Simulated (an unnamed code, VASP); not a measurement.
# Cross-check of Al2O3 between VASP and the unnamed code, part 3 of 3

Wanted: the spread between two codes on one cell, functional and k mesh. The cell is taken from a series of runs on this material, whose earlier steps may have relaxed, scaled, displaced or heated it; both programs get it as it stands.

VASP 6.6.1 and the unnamed code.

So far: Set-up; the unnamed code: zone-centre phonons, PBEsol; VASP: zone-centre phonons, PBEsol.

## (3) VASP: zone-centre phonons, PBEsol (continued)

Level of this step: PBEsol; plane waves and PAW (Al, O) (VASP).

Numbers of over 12 decimals in the logs are rounded to 6 here.

Parts of OUTCAR (step 3):

```text
ion  position               nearest neighbor table
   1  0.000  0.000  0.000-   7 1.92   8 1.92   6 1.92   9 1.92   5 1.92  10 1.92   3 2.80   3 2.80
                             4 2.80   4 2.80   3 2.80   4 2.80
   2  0.500  0.500  0.500-   6 1.92   9 1.92   8 1.92   7 1.92   5 1.92  10 1.92   3 2.60   4 2.60
                             4 3.36   4 3.36   3 3.36   3 3.36   4 3.36   3 3.36
   3  0.693  0.693  0.693-   5 1.84   8 1.84   9 1.84   6 2.01  10 2.01   7 2.01   2 2.60   1 2.80
                             1 2.80   1 2.80   4 2.87   4 2.87   4 2.87   2 3.36   2 3.36   2 3.36
   4  0.307  0.307  0.307-  10 1.84   7 1.84   6 1.84   9 2.01   5 2.01   8 2.01   2 2.60   1 2.80
                             1 2.80   1 2.80   3 2.87   3 2.87   3 2.87   2 3.36   2 3.36   2 3.36
   5  0.396  0.108  0.721-   3 1.84   1 1.92   2 1.92   4 2.01
   6  0.892  0.279  0.604-   4 1.84   1 1.92   2 1.92   3 2.01
   7  0.279  0.604  0.892-   4 1.84   1 1.92   2 1.92   3 2.01
   8  0.721  0.396  0.108-   3 1.84   1 1.92   2 1.92   4 2.01
   9  0.108  0.721  0.396-   3 1.84   1 1.92   2 1.92   4 2.01
  10  0.604  0.892  0.279-   4 1.84   1 1.92   2 1.92   3 2.01

  LATTYP: Found a trigonal (rhomboedric) cell.
 ALAT       =     5.2731661232
 COS(alpha) =     0.5833525886

 Subroutine GETGRP returns: Found  6 space group operations
 (whereof  6 operations were pure point group operations)

The static configuration has the point symmetry S_6 .

 Found     40 irreducible k-points:

   k-points           NKPTS =     40   k-points in BZ     NKDIM =     40   number of bands    NBANDS=     34

   dimension x,y,z NGX =    42 NGY =   42 NGZ =   42
   dimension x,y,z NGXF=    84 NGYF=   84 NGZF=   84

   ENCUT  =  600.0 eV  44.10 Ry    6.64 a.u.  10.53 10.53 10.53*2*pi/ulx,y,z

   NELECT =      48.0000    total number of electrons

 k-points in reciprocal lattice and weights: Automatic mesh
   0.00000000  0.00000000  0.00000000       0.005
   0.16666667  0.00000000  0.00000000       0.028
   0.33333333  0.00000000  0.00000000       0.028
   0.50000000  0.00000000  0.00000000       0.014
   0.16666667  0.16666667  0.00000000       0.028
   0.33333333  0.16666667  0.00000000       0.028
  -0.33333333 -0.00000000 -0.16666667       0.028
   0.50000000  0.16666667  0.00000000       0.028
   0.50000000  0.00000000 -0.16666667       0.028
[...]
-0.33333333  0.50000000  0.33333333       0.028
   0.50000000  0.50000000  0.50000000       0.005

 average (electrostatic) potential at core
       1 -71.9268       2 -72.0191       3 -71.9360       4 -71.9360       5 -67.7722
       6 -67.7722       7 -67.7722       8 -67.7722       9 -67.7722      10 -67.7722

   2 f  =   21.268021 THz   133.630920 2PiTHz  709.424832 cm-1    87.957429 meV
             X         Y         Z           dx          dy          dz
      0.000000  0.000000  0.000000    -0.000000    0.000000    0.223788
      0.000000  0.000000  6.722054    -0.000000    0.000000   -0.168375
      0.000000  0.000000  9.319654     0.000000   -0.000000    0.285906
      0.000000  0.000000  4.124454     0.000000   -0.000000    0.285906
      0.691414 -1.302730  5.489136     0.260693   -0.199858   -0.135806
      1.473904 -0.052583  7.954972    -0.303429   -0.125838   -0.135806
     -0.782491 -1.250147  7.954972     0.042735    0.325696   -0.135806
      0.782491  1.250147  5.489136     0.042735    0.325696   -0.135806
     -1.473904  0.052583  5.489136    -0.303429   -0.125838   -0.135806
     -0.691414  1.302730  7.954972     0.260693   -0.199858   -0.135806

   3 f  =   20.814969 THz   130.784307 2PiTHz  694.312627 cm-1    86.083756 meV
             X         Y         Z           dx          dy          dz
      0.000000  0.000000  0.000000    -0.014635   -0.118170    0.000000
      0.000000  0.000000  6.722054     0.032267   -0.035791   -0.000000
      0.000000  0.000000  9.319654     0.059863    0.182306    0.000000
      0.000000  0.000000  4.124454     0.059863    0.182306    0.000000
      0.691414 -1.302730  5.489136    -0.015549    0.277295    0.279238
      1.473904 -0.052583  7.954972    -0.316575   -0.194840   -0.227728
     -0.782491 -1.250147  7.954972     0.242819   -0.219468   -0.051510
      0.782491  1.250147  5.489136     0.242819   -0.219468   -0.051510
     -1.473904  0.052583  5.489136    -0.316575   -0.194840   -0.227728
     -0.691414  1.302730  7.954972    -0.015549    0.277295    0.279238

   4 f  =   20.814969 THz   130.784307 2PiTHz  694.312627 cm-1    86.083756 meV
             X         Y         Z           dx          dy          dz
      0.000000  0.000000  0.000000     0.118170   -0.014635    0.000000
      0.000000  0.000000  6.722054     0.035791    0.032267   -0.000000
      0.000000  0.000000  9.319654    -0.182306    0.059863    0.000000
      0.000000  0.000000  4.124454    -0.182306    0.059863    0.000000
      0.691414 -1.302730  5.489136     0.368637   -0.043987   -0.101740
      1.473904 -0.052583  7.954972    -0.103498    0.257038   -0.190957
     -0.782491 -1.250147  7.954972    -0.128126   -0.302356    0.292697
      0.782491  1.250147  5.489136    -0.128126   -0.302356    0.292697
     -1.473904  0.052583  5.489136    -0.103498    0.257038   -0.190957
     -0.691414  1.302730  7.954972     0.368637   -0.043987   -0.101740

   5 f  =   20.434837 THz   128.395867 2PiTHz  681.632787 cm-1    84.511657 meV
             X         Y         Z           dx          dy          dz
      0.000000  0.000000  0.000000    -0.000000   -0.000000   -0.000000
      0.000000  0.000000  6.722054     0.000000    0.000000    0.000000
      0.000000  0.000000  9.319654    -0.061181   -0.266750   -0.000000
      0.000000  0.000000  4.124454     0.061181    0.266750    0.000000
      0.691414 -1.302730  5.489136     0.091826   -0.120075    0.064330
      1.473904 -0.052583  7.954972    -0.240612   -0.356175   -0.179614
     -0.782491 -1.250147  7.954972     0.246226   -0.246903    0.243944
      0.782491  1.250147  5.489136    -0.246226    0.246903   -0.243944
     -1.473904  0.052583  5.489136     0.240612    0.356175    0.179614
     -0.691414  1.302730  7.954972    -0.091826    0.120075   -0.064330

   6 f  =   20.434837 THz   128.395867 2PiTHz  681.632787 cm-1    84.511657 meV
             X         Y         Z           dx          dy          dz
      0.000000  0.000000  0.000000    -0.000000   -0.000000   -0.000000
      0.000000  0.000000  6.722054     0.000000   -0.000000    0.000000
      0.000000  0.000000  9.319654     0.266750   -0.061181   -0.000000
      0.000000  0.000000  4.124454    -0.266750    0.061181    0.000000
      0.691414 -1.302730  5.489136    -0.442077   -0.034351    0.244542
      1.473904 -0.052583  7.954972    -0.034173    0.183137    0.177982
     -0.782491 -1.250147  7.954972     0.075099   -0.303701    0.066560
      0.782491  1.250147  5.489136    -0.075099    0.303701   -0.066560
     -1.473904  0.052583  5.489136     0.034173   -0.183137   -0.177982
     -0.691414  1.302730  7.954972     0.442077    0.034351   -0.244542

   7 f  =   18.739131 THz   117.741432 2PiTHz  625.070125 cm-1    77.498783 meV
             X         Y         Z           dx          dy          dz
      0.000000  0.000000  0.000000    -0.000000    0.000000    0.250330
      0.000000  0.000000  6.722054    -0.000000   -0.000000   -0.678649
      0.000000  0.000000  9.319654    -0.000000   -0.000000    0.325480
      0.000000  0.000000  4.124454    -0.000000   -0.000000    0.325480
      0.691414 -1.302730  5.489136    -0.135483    0.153214   -0.048158
      1.473904 -0.052583  7.954972     0.200428    0.040725   -0.048158
     -0.782491 -1.250147  7.954972    -0.064946   -0.193939   -0.048158
      0.782491  1.250147  5.489136    -0.064946   -0.193939   -0.048158
     -1.473904  0.052583  5.489136     0.200428    0.040725   -0.048158
     -0.691414  1.302730  7.954972    -0.135483    0.153214   -0.048158

   8 f  =   17.608458 THz   110.637205 2PiTHz  587.354936 cm-1    72.822698 meV
             X         Y         Z           dx          dy          dz
      0.000000  0.000000  0.000000    -0.000000   -0.000000    0.000000
      0.000000  0.000000  6.722054    -0.000000    0.000000    0.000000
      0.000000  0.000000  9.319654     0.000000    0.000000   -0.108193
      0.000000  0.000000  4.124454    -0.000000   -0.000000    0.108193
      0.691414 -1.302730  5.489136    -0.193504   -0.329663    0.129008
      1.473904 -0.052583  7.954972     0.188745   -0.332411   -0.129008
     -0.782491 -1.250147  7.954972    -0.382249    0.002748   -0.129008
      0.782491  1.250147  5.489136     0.382249   -0.002748    0.129008
     -1.473904  0.052583  5.489136    -0.188745    0.332411    0.129008
     -0.691414  1.302730  7.954972     0.193504    0.329663   -0.129008

   9 f  =   16.965685 THz   106.598542 2PiTHz  565.914334 cm-1    70.164403 meV
             X         Y         Z           dx          dy          dz
      0.000000  0.000000  0.000000    -0.058981   -0.099482   -0.000000
      0.000000  0.000000  6.722054    -0.098678    0.255773   -0.000000
      0.000000  0.000000  9.319654     0.057181    0.429010   -0.000000
      0.000000  0.000000  4.124454     0.057181    0.429010   -0.000000
      0.691414 -1.302730  5.489136    -0.104277   -0.252606   -0.212149
      1.473904 -0.052583  7.954972     0.094871   -0.301352    0.022179
     -0.782491 -1.250147  7.954972     0.037512   -0.104511    0.189970
      0.782491  1.250147  5.489136     0.037512   -0.104511    0.189970
     -1.473904  0.052583  5.489136     0.094871   -0.301352    0.022179
     -0.691414  1.302730  7.954972    -0.104277   -0.252606   -0.212149
    [... 271 further lines ...]
     -1.473904  0.052583  5.489136    -0.232571   -0.155992    0.000033
     -0.691414  1.302730  7.954972    -0.232567   -0.156155   -0.000003

 MACROSCOPIC STATIC DIELECTRIC TENSOR IONIC CONTRIBUTION
 ------------------------------------------------------
           6.245871     0.000000    -0.000000
           0.000000     6.245871     0.000000
          -0.000000     0.000000     5.880161
 ------------------------------------------------------

 ELASTIC MODULI CONTR FROM IONIC RELAXATION (kBar)
 Direction    XX          YY          ZZ          XY          YZ          ZX
 --------------------------------------------------------------------------------
 XX        -337.2160    -70.4807   -146.1140      0.6639      8.2226     30.5846
 YY         -70.4807   -337.2160   -146.1140      0.6639     -8.2226    -30.5846
 ZZ        -146.1140   -146.1140   -926.7539      1.2695     -0.0000      0.0000
 XY           0.6639      0.6639      1.2695   -133.3731    -30.9459      8.0871
 YZ           8.2226     -8.2226     -0.0000    -30.9459   -364.6666     -5.9031
 ZX          30.5846    -30.5846      0.0000      8.0871     -5.9031   -372.8181
 --------------------------------------------------------------------------------

 PIEZOELECTRIC TENSOR IONIC CONTR  for field in x, y, z        (C/m^2)
          XX          YY          ZZ          XY          YZ          ZX
  --------------------------------------------------------------------------------
  x     0.00000     0.00000     0.00000    -0.00000     0.00000     0.00000
  y     0.00000    -0.00000    -0.00000     0.00000    -0.00000    -0.00000
  z    -0.00000    -0.00000    -0.00000    -0.00000    -0.00000     0.00000
```

## (4) Comparison

Known differences besides the potentials themselves: fixed occupations in the unnamed code, narrow Gaussian smearing in VASP; the unnamed code makes its cores anew for this functional, VASP keeps those of its PBE data sets. Total energies have different zeros and are not compared.

Both answers:

| quantity | unnamed code | VASP | difference |
| --- | --- | --- | --- |
| ε∞ xx | 3.22 | 3.21 | +0.52 % |
| ε∞ yy | 3.22 | 3.21 | +0.52 % |
| ε∞ zz | 3.08 | 3.06 | +0.49 % |
| Born charge of Al1 (mean of the diagonal) (e) | 2.88 | 2.86 | +0.02 |
| Born charge of O5 (mean of the diagonal) (e) | -1.92 | -1.90 | -0.01 |
| optical mode 1 (cm⁻¹) | 276.2 | 277.8 | -0.57 % |
| optical mode 2 (cm⁻¹) | 322.2 | 324.2 | -0.60 % |
| optical mode 3 to 4 (cm⁻¹) | 322.7 | 324.8 | -0.64 % |
| optical mode 5 to 6 (cm⁻¹) | 373.1 | 374.8 | -0.45 % |
| optical mode 7 to 8 (cm⁻¹) | 373.8 | 375.6 | -0.48 % |
| optical mode 9 (cm⁻¹) | 438.3 | 440.5 | -0.50 % |
| optical mode 10 to 11 (cm⁻¹) | 455.8 | 458.9 | -0.68 % |
| optical mode 12 to 13 (cm⁻¹) | 510.5 | 512.3 | -0.34 % |
| optical mode 14 to 15 (cm⁻¹) | 514.0 | 515.7 | -0.32 % |
| optical mode 16 (cm⁻¹) | 521.5 | 524.4 | -0.55 % |
| optical mode 17 (cm⁻¹) | 526.4 | 529.3 | -0.56 % |
| optical mode 18 to 19 (cm⁻¹) | 563.5 | 565.9 | -0.42 % |
| optical mode 20 (cm⁻¹) | 585.9 | 587.4 | -0.24 % |
| optical mode 21 (cm⁻¹) | 623.9 | 625.1 | -0.18 % |
| optical mode 22 to 23 (cm⁻¹) | 677.7 | 681.6 | -0.58 % |
| optical mode 24 to 25 (cm⁻¹) | 690.5 | 694.3 | -0.56 % |
| optical mode 26 (cm⁻¹) | 707.7 | 709.4 | -0.24 % |
| optical mode 27 (cm⁻¹) | 725.4 | 727.8 | -0.33 % |

Modes are paired by rising frequency, not by their patterns, so a pair may set unlike modes beside each other; they are those without the splitting of longitudinal modes.

## (5) Outcome

| Item | Value |
| --- | --- |
| r.m.s. difference of the optical zone-centre modes, each program's sorted by frequency (zone-centre phonons, PBEsol) | 2.5 cm⁻¹ |
| difference in optical mode 10 to 11 (zone-centre phonons, PBEsol) | -0.7 % |

**Reading.** The r.m.s. difference of the optical zone-centre modes, each program's sorted by frequency is 2.5 cm⁻¹ (zone-centre phonons, PBEsol). Among the rows given in per cent, the largest difference of the zone-centre phonons, PBEsol pair is in optical mode 10 to 11, -0.7 %. How closely two codes agree says nothing of how well the functional describes the real material.

Wall times of the underlying runs (PBEsol, Al2O3, 10 atoms, k-mesh 6×6×6, cutoff 600 eV), on shared hosts:

| program | run | hardware | wall time |
| --- | --- | --- | --- |
| VASP | DFPT phonons and dielectric response | 2 MPI ranks of Intel Xeon 6975P-C (Granite Rapids) | not given |
| unnamed code | DFPT phonons | 8 threads of Arm Neoverse V1 | 2 min |

[Lines on the potential files, build, host, timing and source positions are cut from VASP's logs without a mark.]

[Logs are printed without paths, hosts, clocks, repeated set-up lines and the standing remarks that a program may print on its own settings, such as how far it seeks lower states.]

[Hosts, paths, dates, database ids (printed as entryN), source tags and the programs' standing remarks are cut or masked in the printed files.]

[VASP runs that did not converge can be left out without a line of their own.]
